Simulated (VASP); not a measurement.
# MnAu2 (I4/mmm) in VASP: a series of runs

Aim: see how the results for MnAu2 move with the level of theory and the settings. Levels: r2SCAN, PBEsol. Tasks: single point.

All numbers are computed with VASP 6.6.1; they aren't measurements. Logs are shortened: lines on timing, memory, paths and dates and some standing lists are left out, and cuts for length are marked.

### 1 The cell of the first run

It takes space group I4/mmm (No. 139, tetragonal). Conventional cell: a = 3.318 Å, b = 3.318 Å, c = 8.476 Å, α = 90.00°, β = 90.00°, γ = 90.00°. Within 3.4 Å of Au (site symmetry 4mm) lie 9 Au at 2.54 to 3.32 Å and 5 Mn at 2.67 to 2.97 Å. Mn (site symmetry 4/mmm) has 10 Au at 2.67 to 2.97 Å and 4 Mn at 3.32 Å within 3.5 Å.

### 2 Single point, r2SCAN, collinear spin, ferromagnetic start (15.55 Å³/atom)

POSCAR reads:

```
MnAu2
1.0
   -1.6587742412      1.6587742412      4.2379388285
    1.6587742412     -1.6587742412      4.2379388285
    1.6587742412      1.6587742412     -4.2379388285
Au Mn
2 1
Direct
    0.6500000000      0.6500000000      0.0000000000
    0.3500000000      0.3500000000      0.0000000000
    0.0000000000      0.0000000000      0.0000000000
```

INCAR.step1 reads:

```
ALGO = Normal
EDIFF = 1E-5
ENCUT = 550
GGA = PE
GGA_COMPAT = False
ISMEAR = -1
ISPIN = 2
LASPH = True
LCHARG = False
LMAXMIX = 4
LREAL = False
LWAVE = True
MAGMOM = 0 0 4
NBANDS = 28
NELM = 200
PREC = Accurate
SIGMA = 0.05
```

INCAR.step2 reads:

```
ALGO = Normal
EDIFF = 1E-6
ENCUT = 550
GGA_COMPAT = False
ISIF = 2
ISMEAR = -1
ISPIN = 2
ISTART = 1
LASPH = True
LCHARG = False
LMAXMIX = 4
LMIXTAU = True
LORBIT = 11
LREAL = False
LWAVE = False
MAGMOM = 0 0 4
METAGGA = R2SCAN
NBANDS = 28
NELM = 200
PREC = Accurate
SIGMA = 0.05
```

KPOINTS reads:

```
k-points
0
Gamma
  11 11 11
```

Potentials or basis: VASP PAW PBE potentials, release 64 (Au, Mn_pv).

On the command line:

```
> cat potpaw_PBE.64/Au/POTCAR potpaw_PBE.64/Mn_pv/POTCAR > POTCAR
> cp INCAR.step1 INCAR
> mpirun -np 1 vasp_std > vasp.out
> cp INCAR.step2 INCAR
> mpirun -np 1 vasp_std > vasp.out
```

OUTCAR:

```text
EDIFF = 1E-6
   ENCUT = 550
   ISIF = 2
   ISMEAR = -1
   ISPIN = 2
   ISTART = 1
   LASPH = True
   LORBIT = 11
   LREAL = False
   METAGGA = R2SCAN
   NELM = 200
   PREC = Accurate

 ion  position               nearest neighbor table
   1  0.650  0.650  0.000-   2 2.54   3 2.67   3 2.67   3 2.67   3 2.67   2 2.89   2 2.89   2 2.89
                             2 2.89   3 2.97
   2  0.350  0.350  0.000-   1 2.54   3 2.67   3 2.67   3 2.67   3 2.67   1 2.89   1 2.89   1 2.89
                             1 2.89   3 2.97
   3  0.000  0.000  0.000-   1 2.67   1 2.67   2 2.67   2 2.67   1 2.67   1 2.67   2 2.67   2 2.67
                             1 2.97   2 2.97

  LATTYP: Found a body centered tetragonal cell.
 ALAT       =     3.3175484824
 C/A-ratio  =     2.5548617306

  Lattice vectors:

 A1 = (  -1.6587742412,   1.6587742412,   4.2379388285)
 A2 = (   1.6587742412,  -1.6587742412,   4.2379388285)
 A3 = (   1.6587742412,   1.6587742412,  -4.2379388285)

Analysis of symmetry for initial positions (statically):
=====================================================================
 Subroutine PRICEL returns:
 Original cell was already a primitive cell.

 Routine SETGRP: Setting up the symmetry group for a
 body centered tetragonal supercell.

 Subroutine GETGRP returns: Found 16 space group operations
 (whereof 16 operations were pure point group operations)
 out of a pool of 16 trial point group operations.

The static configuration has the point symmetry D_4h.

Analysis of symmetry for dynamics (positions and initial velocities):
=====================================================================
 Subroutine PRICEL returns:
 Original cell was already a primitive cell.

 Routine SETGRP: Setting up the symmetry group for a
 body centered tetragonal supercell.

 Subroutine GETGRP returns: Found 16 space group operations
 (whereof 16 operations were pure point group operations)
 out of a pool of 16 trial point group operations.

The dynamic configuration has the point symmetry D_4h.

Analysis of structural, dynamic, and magnetic symmetry:
=====================================================================
 Subroutine PRICEL returns:
 Original cell was already a primitive cell.

 Routine SETGRP: Setting up the symmetry group for a
 body centered tetragonal supercell.

 Subroutine GETGRP returns: Found 16 space group operations
 (whereof 16 operations were pure point group operations)
 out of a pool of 16 trial point group operations.

The overall configuration has the point symmetry D_4h.

 Subroutine INISYM returns: Found 16 space group operations
 (whereof 16 operations are pure point group operations),
 and found     1 'primitive' translations

----------------------------------------------------------------------------------------

                                     Primitive cell

  volume of cell :      46.6433

  direct lattice vectors                    reciprocal lattice vectors
    -1.658774241  1.658774241  4.237938828     0.000000000  0.301427396  0.117981882
     1.658774241 -1.658774241  4.237938828     0.301427396  0.000000000  0.117981882
     1.658774241  1.658774241 -4.237938828     0.301427396  0.301427396  0.000000000

  length of vectors
     4.843881654  4.843881654  4.843881654     0.323694609  0.323694609  0.426282711

  position of ions in fractional coordinates (direct lattice)
     0.650000000  0.650000000  0.000000000
     0.350000000  0.350000000  0.000000000
     0.000000000  0.000000000  0.000000000

  ion indices of the primitive-cell ions
   primitive index   ion index
                 1           1
                 2           2
                 3           3

----------------------------------------------------------------------------------------

 KPOINTS: k-points

Automatic generation of k-mesh.
 Grid dimensions read from file:
 generate k-points for:   11   11   11

 Generating k-lattice:

  Cartesian coordinates                     Fractional coordinates (reciprocal lattice)
     0.000000000  0.027402491  0.010725626     0.090909091  0.000000000 -0.000000000
     0.027402491  0.000000000  0.010725626     0.000000000  0.090909091 -0.000000000
     0.027402491  0.027402491  0.000000000     0.000000000  0.000000000  0.090909091

  Length of vectors
     0.029426783  0.029426783  0.038752974

  Shift w.r.t. Gamma in fractional coordinates (k-lattice)
     0.000000000  0.000000000  0.000000000

 Subroutine IBZKPT returns following result:
 ===========================================

 Found    126 irreducible k-points:

 Following reciprocal coordinates:
            Coordinates               Weight
  0.000000  0.000000  0.000000      1.000000
  0.090909  0.000000 -0.000000      8.000000
  0.181818  0.000000  0.000000      8.000000
  0.272727  0.000000  0.000000      8.000000
  0.363636  0.000000  0.000000      8.000000
  0.454545  0.000000  0.000000      8.000000
[... 16 lines left out ...]
 -0.272727  0.181818  0.000000     16.000000
 -0.181818  0.181818  0.000000      4.000000
 [... further k-points ...]
   k-points           NKPTS =    126   k-points in BZ     NKDIM =    126   number of bands    NBANDS=     28
   number of dos      NEDOS =    301   number of ions     NIONS =      3
   total plane-waves  NPLWV =  64000
   dimension x,y,z NGX =    40 NGY =   40 NGZ =   40
   dimension x,y,z NGXF=    80 NGYF=   80 NGZF=   80
   ions per type =               2   1
   NGX,Y,Z   is equivalent  to a cutoff of  13.73, 13.73, 13.73 a.u.
   NGXF,Y,Z  is equivalent  to a cutoff of  27.46, 27.46, 27.46 a.u.
 SYSTEM =  unknown system
   PREC   = accura    normal or accurate (medium, high low for compatibility)
   ISTART =      1    job   : 0-new  1-cont  2-samecut
   ICHARG =      0    charge: 1-file 2-atom 10-const
   ISPIN  =      2    spin polarized calculation?
   LNONCOLLINEAR =      F non collinear calculations
   LSORBIT =      F    spin-orbit coupling
   LASPH  =      T    aspherical Exc in radial PAW
   ENCUT  =  550.0 eV  40.42 Ry    6.36 a.u.   9.26  9.26  9.26*2*pi/ulx,y,z
   NELM   =    200;   NELMIN=  2; NELMDL=  0     # of ELM steps
   EDIFF  = 0.1E-05   stopping-criterion for ELM
   LREAL  =      F    real-space projection
   EDIFFG = 0.1E-04   stopping-criterion for IOM
   NSW    =      0    number of steps for IOM
   IBRION =     -1    ionic relax: 0-MD 1-quasi-New 2-CG
   NFREE  =      0    steps in history (QN), initial steepest desc. (CG)
   ISIF   =      2    stress and relaxation
   ISYM   =      2    0-nonsym 1-usesym 2-fastsym
   POTIM  = 0.5000    time-step for ionic-motion
   TEBEG  =    0.0;   TEEND  =   0.0 temperature during run
   PSTRESS=    0.0 pullay stress
   NELECT =      35.0000    total number of electrons
   NUPDOWN=      -1.0000    fix difference up-down
   EMIN   =  10.00;   EMAX   =-10.00  energy-range for DOS
   EFERMI =   0.00;   METHOD = LEGACY
   ISMEAR =    -1;   SIGMA  =   0.05  broadening in eV -4-tet -1-fermi 0-gaus
   EFERMI_NEDOS =   21; number of points for ismear=-14 and -15
   IALGO  =     38    algorithm
   IMIX   =      4    mixing-type and parameters
     AMIX     =   0.40;   BMIX     =  1.00
     AMIX_MAG =   1.60;   BMIX_MAG =  1.00
  volume/ion in A,a.u.               =      15.55       104.92
  Fermi-wavevector in a.u.,A,eV,Ry     =   1.487651  2.811253 30.111134  2.213106
  Thomas-Fermi vector in A             =   2.600785
   LORBIT       =     11    0 simple, 1 ext, 2 COOP (PROOUT), +10 PAW based schemes
   METAGGA = R2SCAN    functional components
   LHFCALC =     F    Hartree Fock is set to
   AEXX    =    0.0000 exact exchange contribution
   IVDW    =     0    specifies the selected vdW correction
   LEPSILON=     F    determine dielectric tensor
   LRPA    =     F    only Hartree local field effects (RPA)
 spin polarized calculation
  energy-cutoff  :      550.00
  volume of cell :       46.64
 maximum number of plane-waves:      1388
 NGX is ok and might be reduce to    40
   NGX = 19   NGY = 19   NGZ = 19

 number of electron      35.0000000 magnetization       4.1311314

 Free energy of the ion-electron system (eV)
  ---------------------------------------------------
  ext. energy  EPLUGINS =         0.00000000
  ---------------------------------------------------
  free energy    TOTEN  =      -116.58409838 eV

  energy without entropy =     -116.57845145  energy(sigma->0) =     -116.58127492

 E-fermi :   9.7862     XC(G=0): -13.7898

 val. band max:        9.7706440892   @ k =  -0.2727   0.2727   0.0909
 cond. band min:       9.7947077167   @ k =   0.3636   0.2727   0.0909
 fundamental gap:      0.0240636274
 Fermi energy:         9.7862043010

 spin component 1

 k-point     1 :       0.0000    0.0000    0.0000
  band No.  band energies     occupation
      1     -42.8612      1.00000
      2     -42.8612      1.00000
      3     -42.8588      1.00000
      4      -0.6103      1.00000
      5       3.4104      1.00000
      6       3.4154      1.00000
[... 20 lines left out ...]
     27      22.1327      0.00000
[... 691 lines left out ...]
      6       3.4507      1.00000
[... 20 lines left out ...]
     27      25.6074      0.00000
     28      26.0673      0.00000

 [... further k-points ...]

 spin component 2

 k-point     1 :       0.0000    0.0000    0.0000
  band No.  band energies     occupation
      1     -37.2660      1.00000
      2     -37.2660      1.00000
      3     -37.2597      1.00000
      4      -0.5768      1.00000
      5       3.4128      1.00000
      6       3.4279      1.00000
[... 20 lines left out ...]
     27      23.5975      0.00000
[... 691 lines left out ...]
      6       3.7387      1.00000
[... 20 lines left out ...]
     27      26.5261      0.00000
     28      27.2584      0.00000

 [... further k-points ...]

------------------------ aborting loop because EDIFF is reached ----------------------------------------

  FORCE on cell =-STRESS in cart. coord.  units (eV):
  Direction    XX          YY          ZZ          XY          YZ          ZX
  --------------------------------------------------------------------------------------
  -------------------------------------------------------------------------------------
  Total        3.3730032      3.3730032      7.0900843      0.0000000     -0.0000000      0.0000000
  in kB      115.8612197    115.8612197    243.5413683      0.0000000     -0.0000000      0.0000000
  external PRESSURE =     158.4212693 kB  Pullay stress =       0.0000000 kB

 VOLUME and BASIS-vectors are now :
 -----------------------------------------------------------------------------
  energy-cutoff  :      550.00
  volume of cell :       46.64
      direct lattice vectors                 reciprocal lattice vectors
    -1.658774241  1.658774241  4.237938828     0.000000000  0.301427396  0.117981882
     1.658774241 -1.658774241  4.237938828     0.301427396  0.000000000  0.117981882
     1.658774241  1.658774241 -4.237938828     0.301427396  0.301427396  0.000000000

 POSITION                                       TOTAL-FORCE (eV/Angst)
 -----------------------------------------------------------------------------------
      0.00000      0.00000      5.50932        -0.000000     -0.000000      2.500568
      0.00000      0.00000      2.96656         0.000000      0.000000     -2.500568
      0.00000      0.00000      0.00000         0.000000      0.000000      0.000000
 -----------------------------------------------------------------------------------
    total drift:                                0.000000      0.000000      0.000000

  FREE ENERGIE OF THE ION-ELECTRON SYSTEM (eV)
  ---------------------------------------------------
  free  energy   TOTEN  =      -116.5840983826 eV

  energy  without entropy=     -116.5784514531  energy(sigma->0) =     -116.58127492

 total charge

# of ion       s       p       d       tot
------------------------------------------
    1        0.670   0.457   8.727   9.854
    2        0.670   0.457   8.727   9.854
    3        0.305   6.247   4.964  11.515
--------------------------------------------------
tot          1.644   7.161  22.419  31.224

 magnetization (x)

# of ion       s       p       d       tot
------------------------------------------
    1       -0.041  -0.037   0.106   0.028
    2       -0.041  -0.037   0.106   0.028
    3        0.030   0.022   3.960   4.012
--------------------------------------------------
tot         -0.051  -0.053   4.172   4.069
```

Run time: 54 min. Hardware: 1 thread of Intel Xeon 8259CL, shared host; peak memory 0.51 GiB.

What came out:

| Item | Value |
| --- | --- |
| Free energy | -116.5841 eV |
| Pressure | 15.8 GPa |
| Largest force | 2.501 eV/Å |
| Net moment | 4.13 μB per cell |
| Site moments | Au +0.03; Mn +4.01 μB |
| Valence electrons inside the program's atomic spheres | Au 9.85; Mn 11.52 |

Forces on the atoms (eV/Å):
```
Au   0.000  0.000  2.501
Au   0.000  0.000 -2.501
Mn   0.000  0.000  0.000
```

Levels at points of the mesh, in eV from the Fermi level:
Spin up:
```
           k point  band 16  band 17  band 18  band 19  band 20  band 21  band 22  band 23
(0.00, 0.00, 0.00)    -3.28    -3.28    -2.58    -2.08     2.17     3.49     9.76     9.76
```
Spin down:
```
           k point  band 11  band 12  band 13  band 14  band 15  band 16  band 17  band 18  band 19  band 20
(0.00, 0.00, 0.00)    -5.05    -4.61    -4.61    -3.53    -0.98     1.35     1.35     1.76     2.29     3.62
```

Caveat: the cell stands under pressure; the PAW data sets were made with another functional, which shifts forces and pressure a little; spin-orbit coupling is left out, which moves the levels of the heavy elements.

(Continued in part 2 of 2.)
